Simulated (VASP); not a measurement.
# CdSe (Cadmoselite): structure and properties in VASP, part 6 of 7

Aim: relax CdSe (Cadmoselite) with PBE + D3(BJ), compute its properties on that cell and hold them against experiment. The start is a cell from a database of measured crystal structures.

VASP 6.6.1, plane waves and PAW; the level of theory is named at each step.

Still holding for the runs below: Spin-orbit coupling is off here; it would split degenerate levels, and it lifts a valence top of Se p states by about 0.1 eV.

So far, gap on the k-mesh (eV): step 2 (full relaxation (PBE + D3(BJ))) 0.631; step 3 (second relaxation) 0.629; step 4 (single point with fields (PBE + D3(BJ))) 0.629; step 6 (density of states (PBE + D3(BJ))) 0.631; step 8 (optical spectrum (PBE + D3(BJ))) 0.631. The relaxed cell has a = 4.320, c = 7.059 Å (conventional setting).

## Step 10: Starting orbitals for the hybrid

This step: PBE; plane waves and PAW (Cd, Se) (VASP 6.6.1).

A hybrid converges badly from random orbitals, so a cheap semilocal run writes a WAVECAR on the same mesh first.

Input file INCAR:

```
SYSTEM = CdSe
PREC = Accurate
ENCUT = 400
EDIFF = 1E-05
NELM = 100
ISMEAR = 0
SIGMA = 0.05
LREAL = .FALSE.
ALGO = Normal
GGA = PE
NBANDS = 24
LORBIT = 11
LWAVE = .TRUE.
LCHARG = .FALSE.
KPAR = 4
```

Input file POSCAR:

```
CdSe
1.0
    4.3200884141      0.0000000000      0.0000000000
   -2.1600442071      3.7413063133      0.0000000000
    0.0000000000      0.0000000000      7.0588829386
Cd Se
2 2
Direct
    0.3333333333      0.6666666667      0.0007183513
    0.6666666667      0.3333333333      0.5007183513
    0.3333333333      0.6666666667      0.3760716487
    0.6666666667      0.3333333333      0.8760716487
```

Input file KPOINTS:

```
Automatic mesh
0
Gamma
4 4 2
0 0 0
```

The projector-augmented-wave data sets are Cd and Se (PBE family, release 64).

On the command line:

```bash
mpirun -np 4 vasp_std
```

Log:

```text
[... set-up lines as in an earlier step ...]
 entering main loop
       N       E                     dE             d eps       ncg     rms          rms(c)
DAV:   1     0.206518294001E+03    0.20652E+03   -0.14997E+04   384   0.109E+03
DAV:   2    -0.176234760112E+01   -0.20828E+03   -0.20355E+03   448   0.297E+02
DAV:   3    -0.116098201463E+02   -0.98475E+01   -0.98197E+01   456   0.669E+01
DAV:   4    -0.116713565775E+02   -0.61536E-01   -0.61532E-01   424   0.518E+00
DAV:   5    -0.116718175305E+02   -0.46095E-03   -0.46094E-03   480   0.408E-01    0.864E+00
DAV:   6    -0.109322162750E+02    0.73960E+00   -0.14424E+00   472   0.117E+01    0.682E+00
DAV:   7    -0.108964949832E+02    0.35721E-01   -0.58079E-01   432   0.399E+00    0.260E+00
DAV:   8    -0.108949193093E+02    0.15757E-02   -0.61040E-02   408   0.259E+00    0.385E-01
DAV:   9    -0.108949772462E+02   -0.57937E-04   -0.84176E-03   440   0.110E+00    0.118E-01
DAV:  10    -0.108951355549E+02   -0.15831E-03   -0.99200E-04   440   0.354E-01    0.761E-02
DAV:  11    -0.108952337622E+02   -0.98207E-04   -0.22308E-04   424   0.912E-02    0.220E-02
DAV:  12    -0.108952269398E+02    0.68224E-05   -0.63985E-05   480   0.866E-02
   1 F= -.10895227E+02 E0= -.10895227E+02  d E =-.173842E-13
 writing wavefunctions
```

Elapsed: 5.8 s, on 4 MPI ranks of AMD EPYC 7R43, shared host; peak memory 0.63 GiB.

OUTCAR, selected parts (step 10):

```text
   k-points           NKPTS =      8   k-points in BZ     NKDIM =      8   number of bands    NBANDS=     24

   NELECT =      36.0000    total number of electrons

 E-fermi :   1.1068

 k-point     1 :       0.0000    0.0000    0.0000
  band No.  band energies     occupation
    ...
     14       0.1097      2.00000
     15       0.1097      2.00000
     16       0.8008      2.00000
     17       0.8550      2.00000
     18       0.8550      2.00000
     19       1.4765      0.00000
     20       3.0394      0.00000
     21       6.7029      0.00000
     22       6.7029      0.00000
     23       6.9689      0.00000
    ...

  Total        1.5848933      1.5848933      1.3641620     -0.0000000      0.0000000     -0.0000000
  in kB       22.2565958     22.2565958     19.1568739     -0.0000000      0.0000000     -0.0000000
  external PRESSURE =      21.2233552 kB  Pullay stress =       0.0000000 kB

 POSITION                                       TOTAL-FORCE (eV/Angst)
 -----------------------------------------------------------------------------------
     -0.00000      2.49420      0.00507        -0.000000      0.000000      0.015989
      2.16004      1.24710      3.53451         0.000000     -0.000000      0.015989
     -0.00000      2.49420      2.65465        -0.000000     -0.000000     -0.015989
      2.16004      1.24710      6.18409        -0.000000     -0.000000     -0.015989
 -----------------------------------------------------------------------------------
    total drift:                               -0.000000      0.000000     -0.000860

  FREE ENERGIE OF THE ION-ELECTRON SYSTEM (eV)
  ---------------------------------------------------
  free  energy   TOTEN  =       -10.8952269398 eV

  energy  without entropy=      -10.8952269398  energy(sigma->0) =      -10.89522694

[... 7 parts as in an earlier step ...]

[... 9 further parts left out ...]
```

At this level the cell is under a pressure of 2.1 GPa, so at these settings it is away from equilibrium.

Numbers from this step:

| Quantity | Value |
| --- | --- |
| SCF cycles | 12 |
| bands | 24 |
| irreducible k-points | 8 |
| free energy (TOTEN) | -10.90 eV |
| Fermi energy | 1.107 eV |
| pressure | 2.122 GPa |
| gap on the k-mesh | 0.6215 eV |
| least direct gap on the k-mesh | 0.6215 eV |

## Step 11: Bands along the symmetry lines (HSE06)

This step: HSE06; plane waves and PAW (Cd, Se) (VASP 6.6.1).

HSE06 mixes in a quarter of exact exchange at short range, at far higher cost; in semiconductors this cures much of the gap error, while metals seldom gain.

Input file INCAR:

```
SYSTEM = CdSe
PREC = Accurate
ENCUT = 400
EDIFF = 1E-06
NELM = 100
ISMEAR = 0
SIGMA = 0.05
LREAL = .FALSE.
ALGO = Normal
LHFCALC = .TRUE.
AEXX = 0.25
GGA = PE
HFSCREEN = 0.2
LASPH = .TRUE.
NBANDS = 24
PRECFOCK = Fast
LORBIT = 11
LWAVE = .FALSE.
LCHARG = .FALSE.
KPAR = 4
```

POSCAR is that of step 10.

KPOINTS is that of step 10.

Input file KPOINTS_OPT:

```
Line mode
6
Line-mode
Reciprocal
  0.00000000   0.00000000   0.00000000 GAMMA
  0.50000000   0.00000000   0.00000000 M

  0.50000000   0.00000000   0.00000000 M
  0.33333333   0.33333333   0.00000000 K

  0.33333333   0.33333333   0.00000000 K
  0.00000000   0.00000000   0.00000000 GAMMA

  0.00000000   0.00000000   0.00000000 GAMMA
  0.00000000   0.00000000   0.50000000 A

  0.00000000   0.00000000   0.50000000 A
  0.50000000   0.00000000   0.50000000 L

  0.50000000   0.00000000   0.50000000 L
  0.33333333   0.33333333   0.50000000 H

  0.33333333   0.33333333   0.50000000 H
  0.00000000   0.00000000   0.50000000 A

  0.50000000   0.00000000   0.50000000 L
  0.50000000   0.00000000   0.00000000 M

  0.33333333   0.33333333   0.00000000 K
  0.33333333   0.33333333   0.50000000 H
```

The WAVECAR or CHGCAR of an earlier step is read.

On the command line:

```bash
mpirun -np 4 vasp_std
```

Log:

```text
[banner, memory and clock lines left out]
running    4 mpi-ranks, on    1 nodes
 distrk:  each k-point on    1 cores,    4 groups
 distr:  one band on    1 cores,    1 groups

 POSCAR found type information on POSCAR CdSe
 POSCAR found :  2 types and       4 ions
 LDA part: xc-table for (Slater+PW92), standard interpolation
 found WAVECAR, reading the header
 POSCAR, INCAR and KPOINTS ok, starting setup
 FFT: planning ... GRIDC
 FFT: planning ... GRID_SOFT
 FFT: planning ... GRID
 reading WAVECAR
 the WAVECAR file was read successfully
 initial charge from wavefunction
 entering main loop
       N       E                     dE             d eps       ncg     rms          rms(c)
DAV:   1    -0.136780950416E+02   -0.13678E+02   -0.10095E+00   392   0.792E+00    0.293E+00
DAV:   2    -0.136880318275E+02   -0.99368E-02   -0.82925E-02   432   0.301E+00    0.177E+00
DAV:   3    -0.136851867380E+02    0.28451E-02   -0.62494E-03   440   0.805E-01    0.108E+00
DAV:   4    -0.136844327863E+02    0.75395E-03   -0.92825E-04   432   0.250E-01    0.640E-01
DAV:   5    -0.136842442746E+02    0.18851E-03   -0.20916E-04   432   0.938E-02    0.374E-01
DAV:   6    -0.136841886321E+02    0.55643E-04   -0.35665E-05   440   0.418E-02    0.217E-01
DAV:   7    -0.136841680258E+02    0.20606E-04   -0.72644E-06   440   0.204E-02    0.124E-01
DAV:   8    -0.136841613455E+02    0.66803E-05   -0.31804E-06   432   0.125E-02    0.705E-02
DAV:   9    -0.136841594429E+02    0.19026E-05   -0.12066E-06   368   0.747E-03    0.403E-02
DAV:  10    -0.136841589840E+02    0.45889E-06   -0.48079E-07   280   0.486E-03
   1 F= -.13684159E+02 E0= -.13684159E+02  d E =-.724029E-13
 Start KPOINTS_OPT (optional k-point list driver)
k-point batch [1-8\54]
       N       E                     dE             ncg
DAV:   1     0.244017863529E+03   -0.41199E+04      384
DAV:   2    -0.181550561076E+04   -0.20595E+04      416
DAV:   3    -0.195429751159E+04   -0.13879E+03      448
DAV:   4    -0.195702875184E+04   -0.27312E+01      448
DAV:   5    -0.195705084974E+04   -0.22098E-01      464
DAV:   6    -0.195705107683E+04   -0.22709E-03      448
DAV:   7    -0.195705108030E+04   -0.34644E-05      392
DAV:   8    -0.195705108039E+04   -0.93548E-07      312
[...]
k-point batch [49-54\54]
       N       E                     dE             ncg
DAV:   1     0.200421395733E+04   -0.57521E+04      288
DAV:   2     0.475185059275E+03   -0.15290E+04      320
DAV:   3     0.383925131015E+03   -0.91260E+02      360
DAV:   4     0.382280537667E+03   -0.16446E+01      344
DAV:   5     0.382268013970E+03   -0.12524E-01      344
DAV:   6     0.382267923855E+03   -0.90116E-04      328
DAV:   7     0.382267923008E+03   -0.84654E-06      248
```

Wall time 9.5 min (4 MPI ranks); peak memory 1.1 GiB; 38 min of CPU time.

Parts of OUTCAR (step 11):

```text
   k-points           NKPTS =      8   k-points in BZ     NKDIM =     32   number of bands    NBANDS=     24

   NELECT =      36.0000    total number of electrons

  exchange ACFDT corr.  =         0.00000000  see jH, gK, PRB 81, 115126

 E-fermi :   0.4808

 k-point     1 :       0.0000    0.0000    0.0000
  band No.  band energies     occupation
    ...
     14      -0.5634      2.00000
     15      -0.5634      2.00000
     16       0.1866      2.00000
     17       0.2362      2.00000
     18       0.2362      2.00000
     19       1.8405      0.00000
     20       3.4387      0.00000
     21       7.1562      0.00000
     22       7.1562      0.00000
     23       7.4401      0.00000
    ...

 POSITION                                       TOTAL-FORCE (eV/Angst)
 -----------------------------------------------------------------------------------
     -0.00000      2.49420      0.00507        -0.000000     -0.000000      0.009034
      2.16004      1.24710      3.53451         0.000000      0.000000      0.009034
     -0.00000      2.49420      2.65465         0.000000     -0.000000     -0.009034
      2.16004      1.24710      6.18409         0.000000      0.000000     -0.009034
 -----------------------------------------------------------------------------------
    total drift:                               -0.000020      0.000012     -0.000833

  FREE ENERGIE OF THE ION-ELECTRON SYSTEM (eV)
  ---------------------------------------------------
  free  energy   TOTEN  =       -13.6841589840 eV

  energy  without entropy=      -13.6841589840  energy(sigma->0) =      -13.68415898

[... 8 parts as in an earlier step ...]

[... 8 further parts left out ...]
```

The k-mesh is coarse for exact exchange; levels may shift by about 0.1 eV on a finer one. The PAW data sets were made with PBE, which is usual practice but a small mismatch for other functionals.

Numbers from this step:

- SCF cycles: 10
- free energy (TOTEN): -13.68 eV
- Fermi energy: 0.4808 eV
- least gap on mesh and path: 1.604 eV
- least direct gap on mesh and path: 1.604 eV

The electronic bands at the labelled points (eV, zero at the valence-band top; v1 is the highest filled band, c1 the lowest empty one):

| point | v4 | v3 | v2 | v1 | c1 | c2 | c3 | c4 |
| --- | --- | --- | --- | --- | --- | --- | --- | --- |
| Γ | -0.80 | -0.05 | 0.00 | 0.00 | 1.60 | 3.20 | 6.92 | 6.92 |
| 0.40 of the way | -1.69 | -1.25 | -0.36 | -0.28 | 3.15 | 4.37 | 6.19 | 7.15 |
| M | -2.78 | -1.94 | -1.38 | -0.79 | 4.22 | 4.29 | 5.66 | 7.27 |
| 0.40 of the way | -2.76 | -2.22 | -1.47 | -1.16 | 4.75 | 4.97 | 5.49 | 7.22 |
| K | -3.19 | -1.96 | -1.96 | -1.76 | 5.08 | 5.92 | 5.92 | 7.96 |
| 0.60 of the way | -2.11 | -1.40 | -0.48 | -0.45 | 3.49 | 4.77 | 6.08 | 6.76 |
| Γ | -0.80 | -0.05 | 0.00 | 0.00 | 1.60 | 3.20 | 6.92 | 6.92 |
| 0.40 of the way | -0.73 | -0.73 | -0.08 | -0.08 | 2.33 | 3.27 | 6.88 | 6.97 |
| A | -0.42 | -0.42 | -0.42 | -0.42 | 3.35 | 3.35 | 6.88 | 6.89 |
| 0.60 of the way | -1.48 | -1.48 | -1.09 | -1.09 | 4.26 | 4.26 | 6.02 | 6.02 |
| L | -1.42 | -1.42 | -1.41 | -1.41 | 3.88 | 3.88 | 5.84 | 5.84 |
| 0.40 of the way | -1.91 | -1.91 | -1.25 | -1.25 | 4.28 | 4.28 | 6.14 | 6.14 |
| H | -2.55 | -2.55 | -1.17 | -1.17 | 4.77 | 4.77 | 6.74 | 6.74 |
| 0.60 of the way | -1.34 | -1.34 | -1.00 | -1.00 | 4.61 | 4.61 | 5.90 | 5.90 |
| A | -0.42 | -0.42 | -0.42 | -0.42 | 3.35 | 3.35 | 6.89 | 6.90 |
| jump to L | -1.42 | -1.42 | -1.41 | -1.41 | 3.88 | 3.88 | 5.84 | 5.84 |
| 0.40 of the way | -2.09 | -1.73 | -1.16 | -1.06 | 3.68 | 4.30 | 6.01 | 6.19 |
| M | -2.78 | -1.94 | -1.38 | -0.79 | 4.22 | 4.29 | 5.66 | 7.27 |
| jump to K | -3.19 | -1.96 | -1.96 | -1.76 | 5.08 | 5.92 | 5.92 | 7.97 |
| 0.40 of the way | -3.07 | -1.93 | -1.68 | -1.68 | 5.41 | 5.53 | 5.53 | 7.63 |
| H | -2.55 | -2.55 | -1.17 | -1.17 | 4.77 | 4.77 | 6.74 | 6.74 |

Of the projections kept (Cd, Se), the largest for each band there; the rest of the weight can lie on other orbitals:

| point | v4 | v3 | v2 | v1 | c1 | c2 | c3 | c4 |
| --- | --- | --- | --- | --- | --- | --- | --- | --- |
| Γ | Se 0.81 | Se 0.83 | Se 0.83 | Se 0.83 | Cd 0.57 | Cd 0.68 | Cd 0.76 | Cd 0.76 |
| M | Se 0.76 | Se 0.81 | Se 0.79 | Se 0.82 | Cd 0.55 | Cd 0.70 | Se 0.57 | Se 0.61 |
| K | Se 0.79 | Se 0.78 | Se 0.78 | Se 0.78 | Cd 0.64 | Se 0.55 | Se 0.55 | Se 0.79 |
| Γ | Se 0.81 | Se 0.83 | Se 0.83 | Se 0.83 | Cd 0.57 | Cd 0.68 | Cd 0.76 | Cd 0.76 |
| A | Se 0.82 | Se 0.82 | Se 0.82 | Se 0.82 | Cd 0.54 | Cd 0.54 | Se 0.57 | Se 0.57 |
| L | Se 0.80 | Se 0.80 | Se 0.81 | Se 0.81 | Cd 0.65 | Cd 0.65 | Cd 0.63 | Cd 0.63 |

The electronic bands as a text plot (rows in eV, shown from -8.0 to 5.8 only):

```
    5.6 |      ++++++ ++++                +              +  ++++
    5.0 |         ++++    ++                  ++++++         + ++
    4.4 |  +++++++      ++           +++    ++      ++   ++++
    3.8 | +  ++             ++      +   ++++          ++ +++
    3.2 |+ ++             ++  ++++++                    +
    2.7 |                   ++   +
    2.1 | +                    ++
    1.5 |+                    +
    0.9 |
    0.4 |
   -0.2 |****             **********                    *
   -0.8 |**  *****      **  ******  ***             ****  ***
   -1.4 | **********  **  ****   *   *****************   ****  **
   -1.9 |  **  **** **  ****                **    **     *******
   -2.5 |    ** ****  ******      ***         ****      *  **   *
   -3.1 |    ***   *******           **             ****     ***
   -3.7 |      *********         *     *          **        *
   -4.3 | *********** ******** **       **********       ********
   -4.8 |*                    *
   -5.4 |
   -6.0 |
   -6.6 |
   -7.1 |
   -7.7 |
         Γ      M    K        Γ   A       L    H       A|L M|K  H
```

The gap moves by +0.97 eV against PBE with D3(BJ), which ran on another mesh.

(Part 6 of 7 ends here.)

[Lines on the potential files, build, host, timing and source positions are cut from VASP's logs without a mark.]

[Logs are printed without paths, hosts, clocks, repeated set-up lines and the standing remarks that a program may print on its own settings, such as how far it seeks lower states.]

[Hosts, paths, dates, database ids (printed as entryN), source tags and the programs' standing remarks are cut or masked in the printed files.]

[A measured line is paired with the nearest computed mode of its activity, which favours agreement.]

[In band tables of VASP the shares of atoms and orbitals are scaled to a sum of 1 inside the atoms' spheres.]
